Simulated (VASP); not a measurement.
# VSi15C16 (a cell with a defect) in VASP: further runs, part 3 of 3

VASP 6.6.1. The steps go on from the part before.

**6. Single point, HSE06**

Contents of POSCAR:

```
VSi15C16
1.0
   -4.3797049987      4.3797049987     -4.3797049987
    4.3797049987      4.3797049987      4.3797049987
    4.3797049987     -4.3797049987     -4.3797049987
Si V C
15 1 16
Direct
    0.0013418990      0.0003788204      0.7470174483
   -0.0029504014      0.2496120756      0.4990203396
   -0.0029310192      0.4988726687      0.2497917341
    0.0013385096      0.7468643184      0.0005495235
    0.2505633875     -0.0039024579      0.4990202025
    0.2505600436      0.4988522100     -0.0037322522
    0.2505932006      0.7496219248      0.7497949889
    0.4998286948     -0.0038714720      0.2497916807
    0.4998036206      0.2496167056     -0.0037162759
    0.5041041202      0.5031387013      0.7525411814
    0.5040805634      0.7523578392      0.5032959660
    0.7478445476      0.0004076379      0.0005817732
    0.7505643497      0.2496080802      0.7497882983
    0.7533364603      0.5031289897      0.5032948171
    0.7505602193      0.7496013135      0.2497772150
    0.2505963518      0.2496217242      0.2498055610
   -0.0041375152     -0.0051111291     -0.0049497136
    0.0000402630      0.2496093008      0.7494290268
    0.0007667571      0.5001503177      0.5003177655
    0.0000438238      0.7492733102      0.2497827528
    0.2505712956     -0.0009160649      0.7494345312
    0.2505623029      0.2496083054      0.5045425498
    0.2505564906      0.5043572805      0.2497767310
    0.2505745741      0.7492766133     -0.0007280521
    0.5010872141     -0.0002199468      0.5003053456
    0.5053624112      0.2496420869      0.2498150281
    0.5010762939      0.5001313996     -0.0000567126
    0.5004389541      0.7499868538      0.7501588811
    0.7502274207     -0.0009191354      0.2497918361
    0.7502228300      0.2496242152     -0.0007155595
    0.7509306117      0.4994345860      0.7501366641
    0.7509184436      0.7499699728      0.4996114530
```

Contents of INCAR.step1:

```
SYSTEM = VSi15C16
  PREC = Accurate
  ENCUT = 520
  EDIFF = 1E-5
  ISMEAR = -1
  SIGMA = 0.01
  LREAL = Auto
  LASPH = .True.
  NELM = 120
  ALGO = Normal
  ISIF = 2
  LWAVE = .True.
  NBANDS = 90
  GGA = PE
  NELECT = 136.0
  GGA_COMPAT = .False.
```

Contents of INCAR.step2:

```
SYSTEM = VSi15C16
  PREC = Accurate
  ENCUT = 520
  EDIFF = 1E-6
  ISMEAR = -1
  SIGMA = 0.01
  LREAL = Auto
  LASPH = .True.
  NELM = 120
  ALGO = Normal
  ISIF = 2
  LWAVE = .False.
  LCHARG = .True.
  GGA = PE
  LHFCALC = .True.
  HFSCREEN = 0.2079
  PRECFOCK = Fast
  LELF = .True.
  LVHAR = .True.
  NBANDS = 90
  ISTART = 1
  NELECT = 136.0
  GGA_COMPAT = .False.
```

Contents of KPOINTS:

```
Automatic mesh
0
Gamma
  1 1 1
  0.25 0.25 0.25
```

Potentials or basis: VASP PAW PBE potentials, release 64 (Si, V_sv, C).

Run with:

```bash
cat potpaw_PBE.64/Si/POTCAR potpaw_PBE.64/V_sv/POTCAR potpaw_PBE.64/C/POTCAR > POTCAR
cp INCAR.step1 INCAR
mpirun -np 1 vasp_std > vasp.out
cp INCAR.step2 INCAR
mpirun -np 1 vasp_std > vasp.out
```

OUTCAR:

```text
SYSTEM = VSi15C16
   PREC = Accurate
   ENCUT = 520
   EDIFF = 1E-6
   ISMEAR = -1
   LREAL = Auto
   LASPH = .True.
   NELM = 120
   ISIF = 2
   GGA = PE
   LHFCALC = .True.
   HFSCREEN = 0.2079
   PRECFOCK = Fast
   ISTART = 1
   NELECT = 136.0

 ion  position               nearest neighbor table
   1  0.001  0.000  0.747-  21 1.89  18 1.89  32 1.89  17 1.91  15 3.08   5 3.08   2 3.08  14 3.08
                            11 3.08   9 3.09   6 3.09  13 3.10   7 3.10   4 3.14  12 3.14
   2  0.997  0.250  0.499-  29 1.89  19 1.89  18 1.89  22 1.91   8 3.08  13 3.08  14 3.08   1 3.08
                             6 3.08  12 3.09   3 3.09   7 3.10  15 3.10   5 3.14  10 3.14
   3  0.997  0.499  0.250-  30 1.89  19 1.89  20 1.89  23 1.91  15 3.08   5 3.08   4 3.08  14 3.08
                             9 3.08  12 3.09   2 3.09  13 3.10   7 3.10  11 3.14   6 3.14
   4  0.001  0.747  0.001-  24 1.89  20 1.89  31 1.89  17 1.91  13 3.08   6 3.08   3 3.08  10 3.08
                            14 3.08   5 3.09   8 3.09  15 3.10   7 3.10  12 3.14   1 3.14
   5  0.251  0.996  0.499-  20 1.89  25 1.89  21 1.89  22 1.91   1 3.08   3 3.08   7 3.08  11 3.08
                             9 3.08   4 3.09   8 3.09  13 3.10  15 3.10   2 3.14  10 3.14
   6  0.251  0.499  0.996-  27 1.89  18 1.89  24 1.89  23 1.91   7 3.08   4 3.08   2 3.08  10 3.08
                             8 3.08   1 3.09   9 3.09  13 3.10  15 3.10   3 3.14  11 3.14
   7  0.251  0.750  0.750-  21 1.89  19 1.89  24 1.89  28 1.89   6 3.08   5 3.08  12 3.08  14 3.08
                            11 3.10  10 3.10   9 3.10   8 3.10   3 3.10   1 3.10   4 3.10   2 3.10
   8  0.500  0.996  0.250-  24 1.89  25 1.89  29 1.89  26 1.91   2 3.08  12 3.08  15 3.08  11 3.08
                             6 3.08   4 3.09   5 3.09  13 3.10   7 3.10   9 3.14  14 3.14
   9  0.500  0.250  0.996-  27 1.89  21 1.89  30 1.89  26 1.91  13 3.08  12 3.08   5 3.08  10 3.08
[... 16 lines left out ...]
  19  0.001  0.500  0.500-   2 1.89   3 1.89  14 1.89   7 1.89
  20  0.000  0.749  0.250-   5 1.89   4 1.89   3 1.89  15 1.89
  21  0.251  0.999  0.749-   1 1.89   9 1.89   5 1.89   7 1.89
[... 9 lines left out ...]
  31  0.751  0.499  0.750-  10 1.89  14 1.89   4 1.89  13 1.89
  32  0.751  0.750  0.500-  11 1.89  14 1.89   1 1.89  15 1.89

  LATTYP: Found a body centered cubic cell.
 ALAT       =     8.7594099974

  Lattice vectors:

 A1 = (  -4.3797049987,   4.3797049987,  -4.3797049987)
 A2 = (   4.3797049987,   4.3797049987,   4.3797049987)
 A3 = (   4.3797049987,  -4.3797049987,  -4.3797049987)

Analysis of symmetry for initial positions (statically):
=====================================================================
 Subroutine PRICEL returns:
 Original cell was already a primitive cell.

 Routine SETGRP: Setting up the symmetry group for a
 body centered cubic supercell.

 Subroutine GETGRP returns: Found  1 space group operations
 (whereof  1 operations were pure point group operations)
 out of a pool of 48 trial point group operations.

The static configuration has the point symmetry C_1 .

Analysis of symmetry for dynamics (positions and initial velocities):
=====================================================================
 Subroutine PRICEL returns:
 Original cell was already a primitive cell.

 Routine SETGRP: Setting up the symmetry group for a
 body centered cubic supercell.

 Subroutine GETGRP returns: Found  1 space group operations
 (whereof  1 operations were pure point group operations)
 out of a pool of 48 trial point group operations.

The dynamic configuration has the point symmetry C_1 .

 Subroutine INISYM returns: Found  1 space group operations
 (whereof  1 operations are pure point group operations),
 and found     1 'primitive' translations

----------------------------------------------------------------------------------------

[... 124 lines left out ...]
   LSORBIT =      F    spin-orbit coupling
   LASPH  =      T    aspherical Exc in radial PAW
   ENCUT  =  520.0 eV  38.22 Ry    6.18 a.u.  14.10 14.10 14.10*2*pi/ulx,y,z
   NELM   =    120;   NELMIN=  2; NELMDL=  0     # of ELM steps
   EDIFF  = 0.1E-05   stopping-criterion for ELM
   LREAL  =      T    real-space projection
   EDIFFG = 0.1E-04   stopping-criterion for IOM
   NSW    =      0    number of steps for IOM
   IBRION =     -1    ionic relax: 0-MD 1-quasi-New 2-CG
   NFREE  =      0    steps in history (QN), initial steepest desc. (CG)
   ISIF   =      2    stress and relaxation
   ISYM   =      3    0-nonsym 1-usesym 2-fastsym
   POTIM  = 0.5000    time-step for ionic-motion
   TEBEG  =    0.0;   TEEND  =   0.0 temperature during run
   PSTRESS=    0.0 pullay stress
   NELECT =     136.0000    total number of electrons
   NUPDOWN=      -1.0000    fix difference up-down
   EMIN   =  10.00;   EMAX   =-10.00  energy-range for DOS
   EFERMI =   0.00;   METHOD = LEGACY
   ISMEAR =    -1;   SIGMA  =   0.01  broadening in eV -4-tet -1-fermi 0-gaus
   EFERMI_NEDOS =   21; number of points for ismear=-14 and -15
   IALGO  =     38    algorithm
   IMIX   =      1    mixing-type and parameters
     AMIX     =   0.40;   BMIX     =  1.00
     AMIX_MAG =   1.60;   BMIX_MAG =  1.00
  volume/ion in A,a.u.               =      10.50        70.87
  Fermi-wavevector in a.u.,A,eV,Ry     =   1.210941  2.288346 19.951282  1.466378
  Thomas-Fermi vector in A             =   2.346472
   LORBIT       =      0    0 simple, 1 ext, 2 COOP (PROOUT), +10 PAW based schemes
   GGA     = PE    functional components
   LHFCALC =     T    Hartree Fock is set to
   PRECFOCK=fast      Normal, Fast or Accurate (Low or Medium for compatibility)
   ENCUT4O =  -1.0   cutoff for four orbital integrals eV
   NKREDX  =     1    reduce k-point grid by
   NKREDY  =     1    reduce k-point grid by
   NKREDZ  =     1    reduce k-point grid by
   AEXX    =    0.2500 exact exchange contribution
   HFSCREEN=    0.2079 screening length (either q_TF or 0.3 A-1)
   HFSCREENC=   0.2079 screening length for correlation (either q_TF or 0.3 A-1)
   ENCUTFOCK=  -1.0 apply spherical cutoff to Coloumb kernel
   IVDW    =     0    specifies the selected vdW correction
   LEPSILON=     F    determine dielectric tensor
   LRPA    =     F    only Hartree local field effects (RPA)
 non-spin polarized calculation
  energy-cutoff  :      520.00
  volume of cell :      336.04
 maximum number of plane-waves:      9024
 NGX is ok and might be reduce to    56
  NGX = 30; NGY = 30; NGZ = 30

 number of electron     135.9999992 magnetization

 Free energy of the ion-electron system (eV)
  ---------------------------------------------------
  ext. energy  EPLUGINS =         0.00000000
  ---------------------------------------------------
  free energy    TOTEN  =      -289.35659833 eV

  energy without entropy =     -289.35659833  energy(sigma->0) =     -289.35659833

 E-fermi :   7.0483     XC(G=0):  -9.3218

 val. band max:        6.6859161891   @ k =   0.2500   0.2500   0.2500
 cond. band min:       9.8235098756   @ k =   0.2500   0.2500   0.2500
 fundamental gap:      3.1375936865
 Fermi energy:         7.0482941737

 k-point     1 :       0.2500    0.2500    0.2500
  band No.  band energies     occupation
      1     -61.7451      2.00000
      2     -33.9737      2.00000
      3     -33.9736      2.00000
      4     -33.9735      2.00000
      5      -8.1793      2.00000
      6      -8.1791      2.00000
[... 72 lines left out ...]
     79      12.1727      0.00000
     80      12.6175      0.00000
 [bands above 80 left out]

------------------------ aborting loop because EDIFF is reached ----------------------------------------

  FORCE on cell =-STRESS in cart. coord.  units (eV):
  Direction    XX          YY          ZZ          XY          YZ          ZX
  --------------------------------------------------------------------------------------
  -------------------------------------------------------------------------------------
  Total      -18.8043229    -18.8030736    -18.8003099     -0.0193923      0.0194270      0.0233044
  in kB      -89.6548346    -89.6488784    -89.6357018     -0.0924582      0.0926237      0.1111103
  external PRESSURE =     -89.6464716 kB  Pullay stress =       0.0000000 kB

 VOLUME and BASIS-vectors are now :
 -----------------------------------------------------------------------------
  energy-cutoff  :      520.00
  volume of cell :      336.04
      direct lattice vectors                 reciprocal lattice vectors
    -4.379704999  4.379704999 -4.379704999     0.000000000  0.114162940 -0.114162940
     4.379704999  4.379704999  4.379704999     0.114162940  0.114162940  0.000000000
     4.379704999 -4.379704999 -4.379704999     0.114162940  0.000000000 -0.114162940

 POSITION                                       TOTAL-FORCE (eV/Angst)
 -----------------------------------------------------------------------------------
      3.26750     -3.26418     -3.27593        -0.032422      0.030743      0.040065
     -1.08799      3.27445     -5.45912         0.041079     -0.036236      0.032671
     -1.08794      5.45777     -3.27597         0.040380     -0.034066      0.038539
      3.26759      3.27450      3.26278        -0.034329     -0.039614     -0.031968
      5.45078      3.27445      1.07966        -0.030793     -0.040000     -0.037093
      5.45081     -1.08115     -3.27591        -0.030549      0.037622      0.041798
[... 24 lines left out ...]
      2.18390      2.19085     -4.38686         0.009029      0.016276      0.021694
      2.18400      4.38530     -2.19230         0.007569     -0.021991     -0.018906
 -----------------------------------------------------------------------------------
    total drift:                               -0.094258      0.042061     -0.064718

  FREE ENERGIE OF THE ION-ELECTRON SYSTEM (eV)
  ---------------------------------------------------
  free  energy   TOTEN  =      -289.3565983343 eV

  energy  without entropy=     -289.3565983343  energy(sigma->0) =     -289.35659833
```

It took 14 min on 1 thread of Intel Xeon 8259CL, shared host; peak memory 0.6 GiB.

Results:

| Quantity | Value |
| --- | --- |
| Free energy | -289.3566 eV |
| Largest force | 0.162 eV/Å |

Forces in eV/Å, atoms in the order of the input:
```
Si  -0.032  0.031  0.040
Si   0.041 -0.036  0.033
Si   0.040 -0.034  0.039
Si  -0.034 -0.040 -0.032
Si  -0.031 -0.040 -0.037
Si  -0.031  0.038  0.042
Si   0.002 -0.001  0.001
Si  -0.034 -0.040 -0.037
Si  -0.034  0.038  0.038
Si   0.042  0.030 -0.035
Si   0.043  0.037 -0.031
Si   0.033 -0.037  0.038
Si   0.002  0.000  0.000
Si   0.041  0.037 -0.037
Si   0.002  0.001  0.001
V    0.003 -0.003  0.004
C    0.091  0.087 -0.088
C   -0.019  0.016 -0.026
C   -0.029 -0.013  0.012
C   -0.019  0.024 -0.018
C    0.018  0.017  0.011
C   -0.088  0.092  0.090
C   -0.085 -0.087 -0.088
C    0.017 -0.012 -0.018
C   -0.019 -0.012  0.021
C    0.093 -0.094  0.094
C   -0.020 -0.022  0.009
C   -0.029  0.015 -0.017
C    0.011  0.025  0.013
C    0.010 -0.012 -0.025
C    0.009  0.016  0.022
C    0.008 -0.022 -0.019
```

Caveat: the k points lie up to 1.01 Å⁻¹ apart, too coarse for converged energies, forces and pressures; the cell carries a net charge on a neutralising background, which shifts energy and pressure; the cell is charged against a uniform background, so pressure and absolute levels hang on convention; the PAW data sets were made with another functional, which shifts forces and pressure a little.
